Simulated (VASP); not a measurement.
Here is a VASP 6.6.1 calculation.

Contents of INCAR:

```
  PREC = Accurate
  ENCUT = 520
  EDIFF = 1E-7
  ISMEAR = 0
  SIGMA = 0.15
  LREAL = F
  LASPH = T
  NELM = 100
  ALGO = Fast
  ISIF = 2
  LWAVE = F
  LCHARG = F
  GGA = PS
  NBANDS = 16
```

Contents of KPOINTS:

```
Automatic mesh
0
Gamma
  14 14 14
```

File POSCAR:

```
SbPb
1.0
    0.0000000000      3.1612433100      3.2560806093
    3.1612433100      0.0000000000      3.2560806093
    3.1612433100      3.1612433100      0.0000000000
Sb Pb
1 1
Direct
    0.5000000000      0.5000000000      0.5000000000
    0.0000000000      0.0000000000      0.0000000000
```

Potentials or basis: VASP PAW PBE potentials, release 64 (Sb, Pb_d).

The run is started by

```sh
$ cat potpaw_PBE.64/Sb/POTCAR potpaw_PBE.64/Pb_d/POTCAR > POTCAR
$ mpirun -np 1 vasp_std > vasp.out
```

(1) What does it give for the band gap on the k mesh?

(2) Estimate the pressure.

Answers

(1) none (metal or under the smearing width).

(2) -2.6 GPa.

Caveat: the PAW data sets were made with another functional, which shifts forces and pressure a little.

The PBEsol single point behind this (2 atoms in its input) took 2 min of wall time on one MPI rank of Intel Xeon 6975P-C (Granite Rapids). The host was shared, so the time is rough.
